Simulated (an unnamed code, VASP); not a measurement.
# ZnAu: VASP beside the unnamed code

One calculation is typed for both programs; each brings its own data sets. How far apart do they land? The structure shown is the end of the unnamed-code relaxation below.

Main program and level: unnamed code; plane waves, with VASP 6.6.1 beside it; PBE.

## (1) The structure

Symmetry: Pm-3m, No. 221, cubic system. The conventional cell has a = 3.146 Å, b = 3.146 Å, c = 3.146 Å, α = 90.00°, β = 90.00°, γ = 90.00°. Zn has 8 Au at 2.72 Å nearest. Nearest to Au lie 8 Zn at 2.72 Å. Farther neighbours are not listed.

## (2) the unnamed code: relaxation, PBE

The unnamed code runs on its default PAW (the set named soft_2) files.

This run makes the geometry at which the two programs are then compared.

input.yaml

```yaml
crystal:
  lattice:
    - [3.1861760015, 0.0, 0.0]
    - [0.0, 3.1861760015, 0.0]
    - [0.0, 0.0, 3.1861760015]
  atoms:
    - { symbol: Zn, position: [0.5, 0.5, 0.5] }
    - { symbol: Au, position: [0.0, 0.0, 0.0] }
kpoints:
  mp_grid: { grid: [16, 16, 16] }
hamiltonian:
  xc: pbe
scf:
  occupations: { method: methfessel_paxton, width: 0.2 }
output:
  forces: true
  stress: true
  eigenvalues: true
relax:
  adjacent_minimum: "off"
  f_tol: 0.001
  max_steps: 60
  cell: { stress_tol: 0.05, p_target: 5.0 }
```

Launch:

```bash
> dft run input.yaml --threads 4 --pin off --max-ram 8192MiB --backend cpu --events-out ev --progress --plain --runs-dir out
```

Numbers of over 12 decimals in the logs are rounded to 6 here.

Log:

```text
Engine: dft, aarch64-unknown-linux-gnu
Pseudopotentials: kind: paw
Pseudopotential: Zn, paw, valence charge 12, recommended cutoff 420 eV (normal), Zn.paw
Pseudopotential: Au, paw, valence charge 19, recommended cutoff 420 eV (normal), Au.paw
Functional definition: PBE
  parameter kappa = 0.804
  parameter beta = 0.066725
  exchange = pbe_x(kappa = kappa, mu = beta*pi^2/3)
  correlation = pbe_c(beta = beta)
Crystal: 2 atoms, lattice volume = 32.345 Å³
Basis set: ecut = 420 eV, 619 PW (Γ), exchange–correlation on 48×48×48 points (8 copies of the dense FFT grid, shifted against one another)
Bands: 20, of which v1, the nominal top of the filled ones, is band 16 counted from 1 (15 counted from 0)
Symmetry: 48 space group operations
Space group: Pm-3m (ITA 221), of the structure as read, at distance tolerance 3.2e-5 Å
k-points: 165 of 4096
Non-local potential: Zn, projectors of the file, l = 0: 2, l = 1: 2, l = 2: 3, l = 3: 1
Non-local potential: Au, projectors of the file, l = 0: 3, l = 1: 2, l = 2: 2, l = 3: 1
PAW form: soft (Blöchl's): semilocal exchange-correlation on the pseudo side does not see the compensation charge
PAW one-centre angular grid: Zn, 590 points (default); XC on 64 Gauss nodes
PAW one-centre angular grid: Au, 590 points (default); XC on 64 Gauss nodes
Initial density: superposition of atomic densities (neutral atoms: chi_scale 0, normalization atom), corrected by the library's trained network
Initial wavefunctions: pseudopotential atomic-orbital guess
Functional: x = pbe(κ = 0.804, μ = 0.219515), c = pbe(β = 0.066725)
SCF iter   1: F=—  HF=-16468.783608 eV  |F-HF|=—  |Δ(HF+E_count)|=         —  Δρ=1.66e-3  dr2=8.20e-4  ethr=1.77e-3  ⟨swp⟩=4.9  Hψ=13435  notcnv=0
preconditioner: auto → none  [metal: Δε(μ)=0.063 eV  Ē_g=12.447 eV  σ=0.200 eV  W_gap=0.26  n_scr=6 (ndim 8)  ℏωp=31.3 eV  f_vac=0.000  D(μ)=0.47/eV (n_scr^D=0)  sad-step TF]
SCF iter   2: F=—  HF=-16468.784565 eV  |F-HF|=—  |Δ(HF+E_count)|=   9.57e-4  S|Δr|=    0.00e0  Δρ=7.82e-4  dr2=1.21e-4  ethr=2.64e-6  ⟨swp⟩=2.2  Hψ=6788  notcnv=0
SCF iter   3: F=—  HF=-16468.784607 eV  |F-HF|=—  |Δ(HF+E_count)|=   4.18e-5  S|Δr|=    0.00e0  Δρ=1.82e-4  dr2=3.66e-6  ethr=3.90e-7  ⟨swp⟩=2.0  Hψ=4130  notcnv=0
SCF iter   4: F=—  HF=-16468.784606 eV  |F-HF|=—  |Δ(HF+E_count)|=   1.24e-6  S|Δr|=    0.00e0  Δρ=1.04e-4  dr2=1.77e-6  ethr=1.18e-8  ⟨swp⟩=2.0  Hψ=5765  notcnv=0
SCF iter   5: F=—  HF=-16468.784605 eV  |F-HF|=—  |Δ(HF+E_count)|=   9.69e-7  S|Δr|=    0.00e0  Δρ=2.84e-5  dr2=2.62e-7  ethr=5.70e-9  ⟨swp⟩=2.0  Hψ=5035  notcnv=0
SCF iter   6: F=-16468.784605 eV  HF=-16468.784605 eV  |F-HF|=3.43e-9  |Δ(HF+E_count)|=   5.70e-8  S|Δr|=    0.00e0  Δρ=6.18e-6  dr2=1.07e-8  ethr=3.23e-10  ⟨swp⟩=5.2  Hψ=12739  notcnv=0
SCF 1 converged in 6 iterations: F = -16468.784605 eV  dr2 = 1.07e-8
  greatest PAW one-centre occupation: 1.000 electrons in one spin orbital (limit 2), on the Au atom at site 1 (counted from 0), in its partial waves of l = 0
relax step   1: F+E_penalty+E_count = -16468.78460500 eV  Δ(F+E_penalty+E_count) = +0.000e0 eV  max|allowed force component| = 1.052e-28 eV/Å  Δτ_max = 0.0000 Å  P = +0.000 GPa  Ω = 32.345 Å³  (6 SCF iters, dr2 threshold 1.00e-7 eV, accepted)
[...]
relax step   2: F+E_penalty+E_count = -16468.72551043 eV  Δ(F+E_penalty+E_count) = +5.909e-2 eV  max|allowed force component| = 4.142e-30 eV/Å  Δτ_max = 0.0000 Å  P = +9.697 GPa  Ω = 30.196 Å³  energy of the carried Pulay correction = +1.281e-3 eV  (6 SCF iters, dr2 threshold 2.00e-7 eV, accepted)
[...]
relax step   3: F+E_penalty+E_count = -16468.76931791 eV  Δ(F+E_penalty+E_count) = -4.381e-2 eV  max|allowed force component| = 8.677e-30 eV/Å  Δτ_max = 0.0000 Å  P = +4.644 GPa  Ω = 31.200 Å³  energy of the carried Pulay correction = +6.718e-4 eV  (6 SCF iters, dr2 threshold 2.00e-7 eV, accepted)
[...]
relax step   4: F+E_penalty+E_count = -16468.76717067 eV  Δ(F+E_penalty+E_count) = +2.147e-3 eV  max|allowed force component| = 2.630e-30 eV/Å  Δτ_max = 0.0000 Å  P = +4.977 GPa  Ω = 31.127 Å³  energy of the carried Pulay correction = +7.154e-4 eV  (4 SCF iters, dr2 threshold 2.00e-7 eV, accepted)
[...]
relax step   5: F+E_penalty+E_count = -16468.76642287 eV  Δ(F+E_penalty+E_count) = +7.478e-4 eV  max|allowed force component| = 1.906e-30 eV/Å  Δτ_max = 0.0000 Å  P = +4.983 GPa  Ω = 31.127 Å³  stress off target by 1.65e-2 GPa  SCF on the basis re-selected at this cell (its energy is not comparable with the rows above)  (6 SCF iters)
basis re-selected at this cell: Δ(F+E_penalty+E_count) = +7.478e-4 eV, ΔP = +0.006 GPa vs the last step (what re-selecting the basis moved, of the pressure what is left beyond the Pulay correction that the steps carried, after the strain that the cell walked since its last selection, with what the two solves' SCF thresholds leave and, on support functions, any second-order correction that the steps lacked; it is no m [...]
SCF converged after 6 iterations
Stability not checked: this state was not tested for a lower state beside it, because cold or Methfessel-Paxton smearing, or corrected tetrahedra, fill the levels in a way that the test cannot read (fill_not_monotonic; see scf.lower_state_search)
Free energy (F): -16468.766423 eV
Harris-Foulkes:  -16468.766423 eV  (|F-HF|=1.09e-11)
Internal energy: -16468.766534 eV  (E = F + TS)
E sigma→0 (E₀):  -16468.766451 eV
Entropy (-TS):   0.000111 eV (0.056 meV/atom)
Fermi energy:    17.091150 eV
--- Per-component energies (eV) ---
  E_band       = -165.622101
  E_kinetic    = 736.511658
  E_local      = -3247.537928  (includes V_loc(G=0)·N_el)
  E_nonlocal   = 685.922085
  E_hartree    = 1372.508551
  E_xc         = -366.268819
  E_vxc        = -328.693323  (∫ρ·V_xc dr)
  E_paw        = -11533.437851  (= ΣΔE_a)
  E_vpaw       = -756.842712  (= ΣTr[D̂ρ^β])
  E_aug_tail   = 0.000993  (compensation charges beyond the density's cutoff)
  E_ewald      = -4116.465223
  E_smearing   = 0.000111  (= −TS)
  E_closure    = 0.000000  (closes the sum)
  Σ components = -16468.766423   (vs F -16468.766423, Δ=0.00e0)
--- Forces (eV/Å), atoms counted from 1 ---
  atom   1  Zn     0.00000000    -0.00000000     0.00000000
  atom   2  Au    -0.00000000    -0.00000000     0.00000000
  max |Σ_I F_I| component: 4.60e-30 eV/Å
--- Stress (GPa, compression-positive) ---
        4.983468       0.000000      -0.000000
        0.000000       4.983468       0.000000
        0.000000       0.000000       4.983468
  P = ⅓ Tr σ = 4.9835 GPa (49.835 kbar)
--- Band table (eV; the first three rows and the last of 165) ---
  k-point 0: bands = [... 12 lower, 13.3556, 13.3556, 13.3556, 22.0793, 22.0793, 22.0793, 25.9748, 29.1813]
  k-point 1: bands = [... 12 lower, 13.3017, 13.3017, 13.3496, 21.4993, 22.2114, 22.2114, 26.3522, 29.1074]
  k-point 2: bands = [... 12 lower, 13.1534, 13.1534, 13.3327, 20.2782, 22.5944, 22.5944, 26.9021, 28.9012]
  k-point 164: bands = [... 12 lower, 13.9876, 13.9876, 18.4974, 20.6884, 20.8491, 20.8491, 20.8491, 22.9958]
--- Relaxed structure (4 steps of the walk, 4 accepted, 1 SCFs on fresh bases) ---
  F+E_penalty+E_count = -16468.76642287 eV   max|allowed force component| = 1.906e-30 eV/Å   (the final SCF, on the basis selected at the relaxed cell)
  cell:  # Å, volume = 31.1269 Å³
    - [3.145663, 0, 0]
    - [0, 3.145663, 0]
    - [0, 0, 3.145663]
  atoms:
    - { symbol: Zn, position: [0.5, 0.5, 0.5] }
    - { symbol: Au, position: [0, 0, 0] }
```

It took 14 s on 4 threads of Arm Neoverse N1, shared host; peak memory 0.48 GiB.

## (3) VASP: single point, PBE, pair 1

The same cell, functional, mesh and smearing now go to VASP, with its own data sets.

Lines of VASP's logs that name or quote its potential files are left out.

INCAR

```
SYSTEM = ZnAu
PREC = Accurate
ENCUT = 500
EDIFF = 1E-06
NELM = 120
ISMEAR = 1
SIGMA = 0.2
LREAL = .FALSE.
ALGO = Normal
GGA = PE
NBANDS = 17
LASPH = .TRUE.
LORBIT = 11
LWAVE = .FALSE.
LCHARG = .FALSE.
ISIF = 2
GGA_COMPAT = .FALSE.
```

POSCAR

```
ZnAu
1.0
    3.1456626749      0.0000000000      0.0000000000
    0.0000000000      3.1456626749      0.0000000000
    0.0000000000      0.0000000000      3.1456626749
Zn Au
1 1
Direct
    0.5000000000      0.5000000000      0.5000000000
    0.0000000000      0.0000000000      0.0000000000
```

KPOINTS

```
Automatic mesh
0
Gamma
16 16 16
0 0 0
```

Potentials, in the order of the species: Zn and Au (PBE family, release 64).

Launch:

```bash
> mpirun -np 1 vasp_std
```

Log:

```text
[banner, memory and clock lines left out]
running    1 mpi-ranks, on    1 nodes
 distrk:  each k-point on    1 cores,    1 groups
 distr:  one band on    1 cores,    1 groups

 POSCAR found type information on POSCAR ZnAu
 POSCAR found :  2 types and       2 ions
 LDA part: xc-table for (Slater+PW92), standard interpolation
 POSCAR, INCAR and KPOINTS ok, starting setup
 FFT: planning ... GRIDC
 FFT: planning ... GRID_SOFT
 FFT: planning ... GRID
 WAVECAR not read
 entering main loop
       N       E                     dE             d eps       ncg     rms          rms(c)
DAV:   1     0.123827136743E+03    0.12383E+03   -0.11418E+04  5818   0.171E+03
DAV:   2    -0.670556189151E+00   -0.12450E+03   -0.11958E+03  5781   0.312E+02
DAV:   3    -0.515283263243E+01   -0.44823E+01   -0.44508E+01  6302   0.665E+01
DAV:   4    -0.518797523116E+01   -0.35143E-01   -0.35133E-01  6370   0.511E+00
DAV:   5    -0.518835016994E+01   -0.37494E-03   -0.37493E-03  6325   0.556E-01    0.856E+00
DAV:   6    -0.476507483243E+01    0.42328E+00   -0.12663E+00  5923   0.127E+01    0.541E+00
DAV:   7    -0.473935670624E+01    0.25718E-01   -0.35257E-02  7473   0.381E+00    0.286E+00
DAV:   8    -0.473131541156E+01    0.80413E-02   -0.93846E-03  6030   0.104E+00    0.143E-01
DAV:   9    -0.473132504401E+01   -0.96325E-05   -0.29117E-04  6921   0.268E-01    0.717E-02
DAV:  10    -0.473133640334E+01   -0.11359E-04   -0.37196E-05  6297   0.703E-02    0.186E-02
DAV:  11    -0.473133722474E+01   -0.82140E-06   -0.38697E-06  5907   0.297E-02
   1 F= -.47313372E+01 E0= -.47313690E+01  d E =0.953006E-04
```

From OUTCAR (step 3):

```text
ion  position               nearest neighbor table
   1  0.500  0.500  0.500-   2 2.72   2 2.72   2 2.72   2 2.72   2 2.72   2 2.72   2 2.72   2 2.72

  LATTYP: Found a simple cubic cell.
 ALAT       =     3.1456626749

 Subroutine GETGRP returns: Found 48 space group operations
 (whereof 48 operations were pure point group operations)

The static configuration has the point symmetry O_h .

 Found    165 irreducible k-points:

   k-points           NKPTS =    165   k-points in BZ     NKDIM =    165   number of bands    NBANDS=     17

   dimension x,y,z NGX =    24 NGY =   24 NGZ =   24
   dimension x,y,z NGXF=    48 NGYF=   48 NGZF=   48

   ENCUT  =  500.0 eV  36.75 Ry    6.06 a.u.   5.74  5.74  5.74*2*pi/ulx,y,z

   NELECT =      23.0000    total number of electrons

 k-points in reciprocal lattice and weights: Automatic mesh
   0.00000000  0.00000000  0.00000000       0.000
   0.06250000  0.00000000  0.00000000       0.001
   0.12500000  0.00000000  0.00000000       0.001
   0.18750000  0.00000000  0.00000000       0.001
   0.25000000  0.00000000  0.00000000       0.001
   0.31250000  0.00000000  0.00000000       0.001
   0.37500000  0.00000000  0.00000000       0.001
   0.43750000  0.00000000  0.00000000       0.001
   0.50000000  0.00000000  0.00000000       0.001
[...]
0.50000000  0.50000000  0.43750000       0.001
   0.50000000  0.50000000  0.50000000       0.000

 average (electrostatic) potential at core
       1 -32.8055       2 -67.2243

 E-fermi :   7.1070

 k-point     1 :       0.0000    0.0000    0.0000
  band No.  band energies     occupation
    ...
      7       1.6722      2.00000
      8       1.6722      2.00000
      9       3.3613      2.00000
     10       3.3613      2.00000
     11       3.3613      2.00000
     12      12.1127      0.00000
     13      12.1127      0.00000
     14      12.1127      0.00000
     15      15.9845      0.00000
     16      19.2532      0.00000
    ...

 k-point     2 :       0.0625    0.0000    0.0000
  band No.  band energies     occupation
    ...
      7       1.6609      2.00000
      8       1.6914      2.00000
      9       3.3079      2.00000
     10       3.3079      2.00000
     11       3.3556      2.00000
     12      11.5299      0.00000
     13      12.2443      0.00000
     14      12.2443      0.00000
     15      16.3629      0.00000
     16      19.1790      0.00000
    ...

 k-point     3 :       0.1250    0.0000    0.0000
  band No.  band energies     occupation
    ...
      7       1.6280      2.00000
      8       1.7461      2.00000
      9       3.1608      2.00000
     10       3.1608      2.00000
     11       3.3391      2.00000
     12      10.3048     -0.00000
     13      12.6260      0.00000
     14      12.6260      0.00000
     15      16.9159      0.00000
     16      18.9721      0.00000
    ...

  Total        0.9833983      0.9833983      0.9833983      0.0000000      0.0000000      0.0000000
  in kB       50.6178362     50.6178362     50.6178362      0.0000000      0.0000000      0.0000000
  external PRESSURE =      50.6178362 kB  Pullay stress =       0.0000000 kB

  energy-cutoff  :      500.00
  volume of cell :       31.13
      direct lattice vectors                 reciprocal lattice vectors
     3.145662675  0.000000000  0.000000000     0.317898040  0.000000000  0.000000000
     0.000000000  3.145662675  0.000000000     0.000000000  0.317898040  0.000000000
     0.000000000  0.000000000  3.145662675     0.000000000  0.000000000  0.317898040

 POSITION                                       TOTAL-FORCE (eV/Angst)
 -----------------------------------------------------------------------------------
      1.57283      1.57283      1.57283         0.000000      0.000000      0.000000
      0.00000      0.00000      0.00000         0.000000      0.000000      0.000000
 -----------------------------------------------------------------------------------
    total drift:                                0.000000      0.000000     -0.000000

  FREE ENERGIE OF THE ION-ELECTRON SYSTEM (eV)
  ---------------------------------------------------
  free  energy   TOTEN  =        -4.7313372247 eV

  energy  without entropy=       -4.7314325253  energy(sigma->0) =       -4.73136899

 total charge
# of ion       s       p       d       tot
------------------------------------------
    1        0.524   0.450   9.770  10.744
    2        0.621   0.396   8.712   9.729
--------------------------------------------------
tot          1.145   0.846  18.482  20.473

[... 3 further parts left out ...]
```

This run has no spin polarisation. Its electron count is odd, so without a moment it is a metal by construction.

## (4) Differences

Known differences besides the potentials themselves: the data sets hold 31 valence electrons in the unnamed code (on its default PAW (the set named soft_2) files) and 23 in VASP; the cutoff is 420 eV in the unnamed code and 500 eV in VASP; the unnamed code's pressure holds a Pulay correction, VASP's none. Total energies have different zeros and are not compared.

Compared:

| quantity | unnamed code | VASP | difference |
| --- | --- | --- | --- |
| pressure (GPa) | 4.98 | 5.06 | -0.08 |

## (5) the unnamed code: relaxation, PBE

This run makes the geometry at which the two programs are then compared. The cell compared in this pair holds 28.62 Å³, against 31.13 Å³ for the pair before.

The structure compared here is the end of the unnamed-code relaxation.

Changes to input.yaml since step 2:

```diff
@@ -22,2 +22,2 @@
   max_steps: 60
-  cell: { stress_tol: 0.05, p_target: 5.0 }
+  cell: { stress_tol: 0.05, p_target: 20.0 }
```

Launch:

```bash
> dft run input.yaml --threads 4 --pin off --max-ram 8192MiB --backend cpu --events-out ev --progress --plain --runs-dir out
```

Log:

```text
[...]
Crystal: 2 atoms, lattice volume = 32.345 Å³
Basis set: ecut = 420 eV, 619 PW (Γ), exchange–correlation on 48×48×48 points (8 copies of the dense FFT grid, shifted against one another)
Bands: 20, of which v1, the nominal top of the filled ones, is band 16 counted from 1 (15 counted from 0)
Symmetry: 48 space group operations
[...]
k-points: 165 of 4096
[...]
k-point 164: bands = [... 12 lower, 15.8621, 15.8621, 20.6975, 22.9155, 22.9155, 22.9155, 23.2080, 25.4004]
--- Relaxed structure (5 steps of the walk, 5 accepted, 1 SCFs on fresh bases) ---
[...]
cell:  # Å, volume = 28.6187 Å³
    - [3.058792, 0, 0]
    - [0, 3.058792, 0]
    - [0, 0, 3.058792]
  atoms:
    - { symbol: Zn, position: [0.5, 0.5, 0.5] }
    - { symbol: Au, position: [0, 0, 0] }
[key lines of the parts left out:]
SCF converged after 6 iterations
Free energy (F): -16468.580570 eV
Fermi energy:    19.086937 eV
P = ⅓ Tr σ = 20.0110 GPa (200.110 kbar)
```

Wall time 16 s (4 threads of Arm Neoverse N1, shared host); peak memory 0.48 GiB.

## (6) VASP: single point, PBE, pair 2

The same cell, functional, mesh and smearing now go to VASP, with its own data sets.

INCAR is that of step 3.

POSCAR

```
ZnAu
1.0
    3.0587918462      0.0000000000      0.0000000000
    0.0000000000      3.0587918462      0.0000000000
    0.0000000000      0.0000000000      3.0587918462
Zn Au
1 1
Direct
    0.5000000000      0.5000000000      0.5000000000
    0.0000000000      0.0000000000      0.0000000000
```

KPOINTS is that of step 3.

Launch:

```bash
> mpirun -np 1 vasp_std
```

Log:

```text
[... set-up lines as in an earlier step ...]
 entering main loop
       N       E                     dE             d eps       ncg     rms          rms(c)
DAV:   1     0.122297286210E+03    0.12230E+03   -0.11522E+04  5874   0.175E+03
DAV:   2    -0.733603028191E+00   -0.12303E+03   -0.11825E+03  5728   0.314E+02
DAV:   3    -0.499980330089E+01   -0.42662E+01   -0.42435E+01  6388   0.649E+01
DAV:   4    -0.503208282160E+01   -0.32280E-01   -0.32271E-01  6409   0.489E+00
[...]
DAV:  10    -0.454185101348E+01   -0.11978E-04   -0.35210E-05  6001   0.569E-02    0.249E-02
DAV:  11    -0.454185223645E+01   -0.12230E-05   -0.62134E-07  4204   0.109E-02    0.495E-03
DAV:  12    -0.454185205461E+01    0.18184E-06   -0.15562E-07  2942   0.605E-03
   1 F= -.45418521E+01 E0= -.45421408E+01  d E =0.866245E-03
```

From OUTCAR (step 6):

```text
  Total        3.6022803      3.6022803      3.6022803     -0.0000000      0.0000000     -0.0000000
  in kB      201.6686135    201.6686135    201.6686135     -0.0000000      0.0000000     -0.0000000
  external PRESSURE =     201.6686135 kB  Pullay stress =       0.0000000 kB

 POSITION                                       TOTAL-FORCE (eV/Angst)
 -----------------------------------------------------------------------------------
      1.52940      1.52940      1.52940         0.000000      0.000000      0.000000
      0.00000      0.00000      0.00000         0.000000      0.000000      0.000000
 -----------------------------------------------------------------------------------
    total drift:                                0.000000      0.000000     -0.000000

  FREE ENERGIE OF THE ION-ELECTRON SYSTEM (eV)
  ---------------------------------------------------
  free  energy   TOTEN  =        -4.5418520546 eV

  energy  without entropy=       -4.5427182995  energy(sigma->0) =       -4.54214080

[... 1 part as in an earlier step ...]

[... 2 further parts left out ...]
[key lines of the parts left out:]
E-fermi :   8.2356
```

The run ends at a pressure of 20.17 GPa.

## (7) Differences

What differs besides the data sets and the points named for the pairs above, as far as they apply: the data sets hold 31 valence electrons in the unnamed code (on its default PAW (the set named soft_2) files) and 23 in VASP. Total energies have different zeros and are not compared.

Both answers:

| quantity | unnamed code | VASP | difference |
| --- | --- | --- | --- |
| pressure (GPa) | 20.01 | 20.17 | -0.16 |

## (8) Results

```yaml
difference_in_pressure_single_point_pbe_pair_1: -0.078 GPa
difference_in_pressure_single_point_pbe_pair_2: -0.16 GPa
```

In words: The difference in pressure is -0.16 GPa (single point, PBE, pair 2), within the 1 GPa picked in this series as the mark of a large difference. The data sets hold unlike numbers of valence electrons (31 in the unnamed code and 23 in VASP), so part of the differences may come from the potentials. How closely two codes agree says nothing of how well the functional describes the real material.

[Lines on the potential files, build, host, timing and source positions are cut from VASP's logs without a mark.]

[Logs are printed without paths, hosts, clocks, repeated set-up lines and the standing remarks that a program may print on its own settings, such as how far it seeks lower states.]

[Hosts, paths, dates, database ids (printed as entryN), source tags and the programs' standing remarks are cut or masked in the printed files.]

[VASP runs that did not converge can be left out without a line of their own.]
